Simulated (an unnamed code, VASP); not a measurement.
# Ge3N4 in two plane-wave programs

One calculation is typed for both programs; each brings its own data sets. How far apart do they land? The cell is taken from a series of runs on this material, whose earlier steps may have relaxed, scaled, displaced or heated it; both programs get it as it stands.

Calculated with the unnamed code; plane waves, with VASP 6.6.1 beside it; PBE.

## (1) The starting structure

It takes space group Fd-3m (No. 227, cubic). The conventional cell has a = 8.309 Å, b = 8.309 Å, c = 8.309 Å, α = 90.00°, β = 90.00°, γ = 90.00°. Ge has 6 N at 2.01 Å nearest. Nearest to Ge lie 4 N at 1.92 Å. Nearest to N lie 4 Ge at 1.92 to 2.01 Å. Farther neighbours and most contacts between anions are not listed.

Structure file:

```xyz
14
Lattice="0.0000 4.1546 4.1546 4.1546 0.0000 4.1546 4.1546 4.1546 0.0000" Properties=species:S:1:pos:R:3 pbc="T T T"
Ge    5.1932    5.1932    5.1932
Ge    5.1932    3.1159    3.1159
Ge    3.1159    3.1159    5.1932
Ge    3.1159    5.1932    3.1159
Ge    0.0000    0.0000    0.0000
Ge    2.0773    2.0773    2.0773
N     3.1840    3.1840    3.1840
N     7.2023    5.2613    5.2613
N     5.1251    5.1251    3.1840
N     5.2613    7.2023    5.2613
N     3.1840    5.1251    5.1251
N     7.2023    7.2023    7.2023
N     5.1251    3.1840    5.1251
N     5.2613    5.2613    7.2023
```

## (2) VASP: dielectric response, PBE

The response to a field tests empty states and converges slowly with the mesh.

Lines of VASP's logs that name or quote its potential files are left out.

Input file INCAR:

```
SYSTEM = Ge3N4
PREC = Accurate
ENCUT = 520
EDIFF = 1E-08
NELM = 120
ISMEAR = 0
SIGMA = 0.01
LREAL = .FALSE.
ALGO = Normal
GGA = PE
NBANDS = 76
LORBIT = 11
LWAVE = .FALSE.
LCHARG = .FALSE.
ISIF = 2
LEPSILON = .TRUE.
LASPH = .TRUE.
GGA_COMPAT = .FALSE.
EFERMI = MIDGAP
KPAR = 4
```

Input file POSCAR:

```
Ge3N4
1.0
    0.0000000000      4.1545500000      4.1545500000
    4.1545500000      0.0000000000      4.1545500000
    4.1545500000      4.1545500000      0.0000000000
Ge N
6 8
Direct
    0.6250000000      0.6250000000      0.6250000000
    0.1250000000      0.6250000000      0.6250000000
    0.6250000000      0.6250000000      0.1250000000
    0.6250000000      0.1250000000      0.6250000000
    0.0000000000      0.0000000000      0.0000000000
    0.2500000000      0.2500000000      0.2500000000
    0.3832000000      0.3832000000      0.3832000000
    0.3996000000      0.8668000000      0.8668000000
    0.3832000000      0.3832000000      0.8504000000
    0.8668000000      0.3996000000      0.8668000000
    0.8504000000      0.3832000000      0.3832000000
    0.8668000000      0.8668000000      0.8668000000
    0.3832000000      0.8504000000      0.3832000000
    0.8668000000      0.8668000000      0.3996000000
```

Input file KPOINTS:

```
Automatic mesh
0
Gamma
4 4 4
0 0 0
```

The projector-augmented-wave data sets are Ge_d and N (PBE family, release 64).

Run with:

```console
mpirun -np 4 vasp_std
```

Numbers of over 12 decimals in the logs are rounded to 6 here.

The log of the run:

```text
[banner, memory and clock lines left out]
running    4 mpi-ranks, on    1 nodes
 distrk:  each k-point on    1 cores,    4 groups
 distr:  one band on    1 cores,    1 groups

 POSCAR found type information on POSCAR GeN
 POSCAR found :  2 types and      14 ions
 LDA part: xc-table for (Slater+PW92), standard interpolation
 POSCAR, INCAR and KPOINTS ok, starting setup
 FFT: planning ... GRIDC
 FFT: planning ... GRID_SOFT
 FFT: planning ... GRID
 WAVECAR not read
 entering main loop
       N       E                     dE             d eps       ncg     rms          rms(c)
DAV:   1     0.203725874769E+04    0.20373E+04   -0.48725E+04  1604   0.457E+03
DAV:   2     0.384593479714E+03   -0.16527E+04   -0.15641E+04  1224   0.122E+03
DAV:   3    -0.531904370805E+02   -0.43778E+03   -0.41706E+03  1272   0.314E+02
DAV:   4    -0.103120800861E+03   -0.49930E+02   -0.48469E+02  1416   0.117E+02
DAV:   5    -0.105652523340E+03   -0.25317E+01   -0.25016E+01  1464   0.253E+01    0.210E+01
DAV:   6    -0.926247011804E+02    0.13028E+02   -0.40453E+01  1744   0.475E+01    0.751E+00
DAV:   7    -0.928416154088E+02   -0.21691E+00   -0.46761E+00  1464   0.881E+00    0.472E+00
DAV:   8    -0.927940794679E+02    0.47536E-01   -0.40997E-01  1720   0.654E+00    0.107E+00
DAV:   9    -0.927801888144E+02    0.13891E-01   -0.94622E-02  1744   0.252E+00    0.292E-01
DAV:  10    -0.927809254146E+02   -0.73660E-03   -0.89826E-03  1704   0.675E-01    0.143E-01
DAV:  11    -0.927812779796E+02   -0.35257E-03   -0.13323E-03  1416   0.249E-01    0.412E-02
DAV:  12    -0.927812892485E+02   -0.11269E-04   -0.38475E-05  1728   0.408E-02    0.161E-02
DAV:  13    -0.927812953755E+02   -0.61271E-05   -0.70641E-06  1552   0.232E-02    0.592E-03
DAV:  14    -0.927812950167E+02    0.35878E-06   -0.17355E-06  1640   0.109E-02    0.173E-03
DAV:  15    -0.927812948091E+02    0.20769E-06   -0.43141E-07  1488   0.746E-03    0.620E-04
DAV:  16    -0.927812947742E+02    0.34852E-07   -0.40964E-08  1296   0.210E-03    0.356E-04
DAV:  17    -0.927812947561E+02    0.18066E-07   -0.53362E-09   840   0.602E-04    0.109E-04
DAV:  18    -0.927812947483E+02    0.77962E-08   -0.15318E-09   800   0.303E-04
   1 F= -.92781295E+02 E0= -.92781295E+02  d E =0.000000E+00
 Linear response reoptimize wavefunctions to high precision
DAV:   1    -0.927812947468E+02    0.15898E-08   -0.41590E-10   736   0.191E-04
DAV:   2    -0.927812947464E+02    0.35652E-09   -0.19001E-10   728   0.874E-05
DAV:   3    -0.927812947464E+02   -0.10914E-10   -0.56711E-11   728   0.501E-05
 Linear response G [H, r] |phi>, progress :
  Direction:   1
       N       E                     dE             d eps       ncg     rms
RMM:   1    -0.152362715855E+03   -0.15236E+03    0.13126E+04  1271   0.117E+03
RMM:   2    -0.315404275852E+03   -0.16304E+03   -0.21952E+02  2275   0.561E+01
RMM:   3    -0.318738760119E+03   -0.33345E+01   -0.31369E+01  2604   0.158E+01
RMM:   4    -0.319214882231E+03   -0.47612E+00   -0.22727E+00  2654   0.409E+00
RMM:   5    -0.319248217213E+03   -0.33335E-01   -0.23561E-01  2749   0.122E+00
RMM:   6    -0.319252340970E+03   -0.41238E-02   -0.19180E-02  2727   0.352E-01
RMM:   7    -0.319252500301E+03   -0.15933E-03   -0.28060E-03  2812   0.123E-01
RMM:   8    -0.319252511675E+03   -0.11374E-04   -0.53458E-04  2873   0.483E-02
RMM:   9    -0.319252491920E+03    0.19755E-04   -0.31152E-03  2961   0.277E-02
RMM:  10    -0.319252501674E+03   -0.97541E-05   -0.14063E-03  2956   0.204E-02
RMM:  11    -0.319252488778E+03    0.12896E-04   -0.29193E-03  2944   0.174E-02
RMM:  12    -0.319252493006E+03   -0.42278E-05   -0.21278E-03  2900   0.160E-02
RMM:  13    -0.319252493456E+03   -0.45069E-06   -0.25708E-03  2925   0.152E-02
RMM:  14    -0.319252495471E+03   -0.20146E-05   -0.10025E-03  2928   0.150E-02
RMM:  15    -0.319252487153E+03    0.83182E-05   -0.27034E-03  2951   0.149E-02
 Linear response G [H, r] |phi>, progress :
  Direction:   2
       N       E                     dE             d eps       ncg     rms
RMM:   1    -0.152787175725E+03   -0.15279E+03    0.13178E+04  1269   0.117E+03
RMM:   2    -0.319258139611E+03   -0.16647E+03   -0.21827E+02  2274   0.561E+01
RMM:   3    -0.322542521413E+03   -0.32844E+01   -0.32211E+01  2605   0.158E+01
RMM:   4    -0.323032748889E+03   -0.49023E+00   -0.23311E+00  2635   0.405E+00
RMM:   5    -0.323059762583E+03   -0.27014E-01   -0.20273E-01  2722   0.119E+00
RMM:   6    -0.323062332762E+03   -0.25702E-02   -0.19150E-02  2705   0.351E-01
RMM:   7    -0.323062792773E+03   -0.46001E-03   -0.42024E-03  2828   0.124E-01
RMM:   8    -0.323062927238E+03   -0.13447E-03   -0.19386E-03  2897   0.492E-02
RMM:   9    -0.323062884528E+03    0.42710E-04   -0.23399E-03  3006   0.293E-02
RMM:  10    -0.323062876873E+03    0.76550E-05   -0.44637E-03  2966   0.219E-02
RMM:  11    -0.323062856719E+03    0.20154E-04   -0.23394E-03  2954   0.188E-02
RMM:  12    -0.323062847993E+03    0.87259E-05   -0.35306E-03  2921   0.173E-02
[...]
RMM:   1    -0.150419355009E+03   -0.15042E+03    0.12637E+04  1276   0.115E+03
RMM:   2    -0.282570686417E+03   -0.13215E+03   -0.20925E+02  2267   0.557E+01
RMM:   3    -0.285414944196E+03   -0.28443E+01   -0.26853E+01  2572   0.155E+01
RMM:   4    -0.285870083392E+03   -0.45514E+00   -0.19185E+00  2680   0.399E+00
[...]
RMM:   9    -0.289102836812E+01   -0.19052E-08    0.25924E-06  2585   0.668E-04
RMM:  10    -0.289102836760E+01    0.51485E-09   -0.20990E-06  2384   0.504E-04
RMM:  11    -0.289102837508E+01   -0.74741E-08    0.48830E-06  2210   0.475E-04
RMM:  12    -0.289102834627E+01    0.28805E-07    0.10461E-06  2143   0.470E-04
RMM:  13    -0.289102839192E+01   -0.45652E-07    0.38176E-07  2136   0.471E-04
 change of polarisation eV/A/(eV/A) component  2 :     1.665     5.782    -0.749
 dielectric tensor                  component  2 :     2.100     8.295    -0.945
 Linear response to external field (no local field effect), progress :
  Direction:   3
       N       E                     dE             d eps       ncg     rms          rms(c)
RMM:   1    -0.297262332505E+00   -0.29726E+00    0.15433E+01  1289   0.308E+01
RMM:   2    -0.195540730695E+01   -0.16581E+01   -0.83867E-01  2518   0.213E+00
RMM:   3    -0.196734826762E+01   -0.11941E-01   -0.66875E-02  2503   0.547E-01
RMM:   4    -0.196853568905E+01   -0.11874E-02   -0.68951E-03  2478   0.135E-01
RMM:   5    -0.196866850466E+01   -0.13282E-03   -0.63146E-04  2561   0.379E-02
RMM:   6    -0.196867889418E+01   -0.10390E-04   -0.28230E-05  2478   0.898E-03
RMM:   7    -0.196868004480E+01   -0.11506E-05   -0.51662E-06  2549   0.275E-03
RMM:   8    -0.196867991787E+01    0.12693E-06   -0.23396E-07  2563   0.976E-04
RMM:   9    -0.196867996455E+01   -0.46679E-07   -0.26234E-07  2511   0.506E-04
RMM:  10    -0.196867994680E+01    0.17751E-07    0.64674E-07  2331   0.393E-04
RMM:  11    -0.196867995125E+01   -0.44546E-08   -0.51829E-06  2211   0.371E-04
RMM:  12    -0.196867995529E+01   -0.40358E-08   -0.23431E-07  2168   0.368E-04
RMM:  13    -0.196867994554E+01    0.97468E-08   -0.61994E-06  2149   0.369E-04
 change of polarisation eV/A/(eV/A) component  3 :     0.749    -0.749     3.937
 dielectric tensor                  component  3 :     0.945    -0.945     5.968
 Linear response to external field, progress :
  Direction:   1
       N       E                     dE             d eps       ncg     rms          rms(c)
RMM:   1    -0.353535566895E+00   -0.35354E+00    0.19275E+01  2091   0.336E+01
RMM:   2    -0.254167946181E+01   -0.21881E+01   -0.96350E-01  4075   0.225E+00    0.256E+00
RMM:   3    -0.253662494971E+01    0.50545E-02   -0.84775E-02  4001   0.877E-01    0.154E+00
RMM:   4    -0.265842297037E+01   -0.12180E+00   -0.36981E-02  3890   0.731E-01    0.123E-01
RMM:   5    -0.266707590507E+01   -0.86529E-02   -0.34624E-03  4006   0.198E-01    0.563E-02
RMM:   6    -0.267092123020E+01   -0.38453E-02   -0.46719E-04  3999   0.630E-02    0.163E-02
RMM:   7    -0.267219086987E+01   -0.12696E-02   -0.37969E-05  4019   0.202E-02    0.546E-03
RMM:   8    -0.267262912863E+01   -0.43826E-03    0.89623E-07  3887   0.798E-03    0.204E-03
RMM:   9    -0.267263880958E+01   -0.96809E-05    0.89799E-06  4009   0.304E-03    0.511E-04
RMM:  10    -0.267265684423E+01   -0.18035E-04    0.53468E-06  4065   0.118E-03    0.179E-04
RMM:  11    -0.267265614468E+01    0.69955E-06    0.62677E-06  4007   0.630E-04    0.463E-05
RMM:  12    -0.267265723086E+01   -0.10862E-05    0.16153E-06  3802   0.463E-04    0.235E-05
RMM:  13    -0.267265728772E+01   -0.56853E-07    0.91186E-06  3533   0.425E-04    0.706E-06
 change of polarisation eV/A/(eV/A) component  1 :     4.983     1.347     0.601
 dielectric tensor                  component  1 :     7.287     1.699     0.759
 Linear response to external field, progress :
  Direction:   2
       N       E                     dE             d eps       ncg     rms          rms(c)
RMM:   1    -0.353478792856E+00   -0.35348E+00    0.19276E+01  2091   0.337E+01
RMM:   2    -0.254182732988E+01   -0.21883E+01   -0.96397E-01  4079   0.225E+00    0.256E+00
RMM:   3    -0.253661968085E+01    0.52076E-02   -0.84436E-02  3990   0.876E-01    0.154E+00
RMM:   4    -0.265822726984E+01   -0.12161E+00   -0.37122E-02  3889   0.731E-01    0.122E-01
RMM:   5    -0.266716377140E+01   -0.89365E-02   -0.35919E-03  4011   0.199E-01    0.561E-02
RMM:   6    -0.267096704989E+01   -0.38033E-02   -0.43655E-04  3991   0.632E-02    0.157E-02
RMM:   7    -0.267219857939E+01   -0.12315E-02   -0.39343E-05  4021   0.202E-02    0.546E-03
RMM:   8    -0.267263058224E+01   -0.43200E-03   -0.39656E-06  3894   0.805E-03    0.201E-03
RMM:   9    -0.267264094571E+01   -0.10363E-04    0.22060E-06  4004   0.304E-03    0.511E-04
RMM:  10    -0.267265662648E+01   -0.15681E-04   -0.34802E-08  4080   0.118E-03    0.194E-04
RMM:  11    -0.267265721588E+01   -0.58940E-06   -0.18314E-06  4001   0.639E-04    0.452E-05
RMM:  12    -0.267265756511E+01   -0.34923E-06    0.69462E-06  3791   0.472E-04    0.240E-05
RMM:  13    -0.267265789252E+01   -0.32741E-06    0.43427E-06  3521   0.432E-04    0.756E-06
 change of polarisation eV/A/(eV/A) component  2 :     1.207     4.983    -0.601
 dielectric tensor                  component  2 :     1.522     7.287    -0.759
 Linear response to external field, progress :
  Direction:   3
       N       E                     dE             d eps       ncg     rms          rms(c)
RMM:   1    -0.353685769481E+00   -0.35369E+00    0.19274E+01  2091   0.336E+01
RMM:   2    -0.254183985946E+01   -0.21882E+01   -0.96228E-01  4071   0.225E+00    0.256E+00
RMM:   3    -0.253655081223E+01    0.52890E-02   -0.83649E-02  3991   0.875E-01    0.154E+00
RMM:   4    -0.265813921923E+01   -0.12159E+00   -0.37366E-02  3889   0.731E-01    0.123E-01
RMM:   5    -0.266718654344E+01   -0.90473E-02   -0.36187E-03  4020   0.198E-01    0.559E-02
RMM:   6    -0.267094421752E+01   -0.37577E-02   -0.41518E-04  3980   0.624E-02    0.163E-02
RMM:   7    -0.267219565143E+01   -0.12514E-02   -0.41254E-05  4016   0.203E-02    0.550E-03
RMM:   8    -0.267262599871E+01   -0.43035E-03   -0.31579E-06  3877   0.798E-03    0.206E-03
RMM:   9    -0.267264320527E+01   -0.17207E-04   -0.11623E-06  4006   0.308E-03    0.515E-04
RMM:  10    -0.267265884706E+01   -0.15642E-04    0.11991E-06  4068   0.119E-03    0.185E-04
RMM:  11    -0.267265893168E+01   -0.84616E-07    0.17790E-06  3992   0.640E-04    0.496E-05
RMM:  12    -0.267265941385E+01   -0.48218E-06    0.37458E-06  3819   0.472E-04    0.224E-05
RMM:  13    -0.267265965120E+01   -0.23735E-06    0.43993E-06  3525   0.434E-04    0.644E-06
 change of polarisation eV/A/(eV/A) component  3 :     0.463     0.143     4.983
 dielectric tensor                  component  3 :     0.584     0.180     7.287
 Born effective charges drift removed
```

[end of part 1 of 2]

[Lines on the potential files, build, host, timing and source positions are cut from VASP's logs without a mark.]

[Logs are printed without paths, hosts, clocks, repeated set-up lines and the standing remarks that a program may print on its own settings, such as how far it seeks lower states.]

[Hosts, paths, dates, database ids (printed as entryN), source tags and the programs' standing remarks are cut or masked in the printed files.]

[VASP runs that did not converge can be left out without a line of their own.]
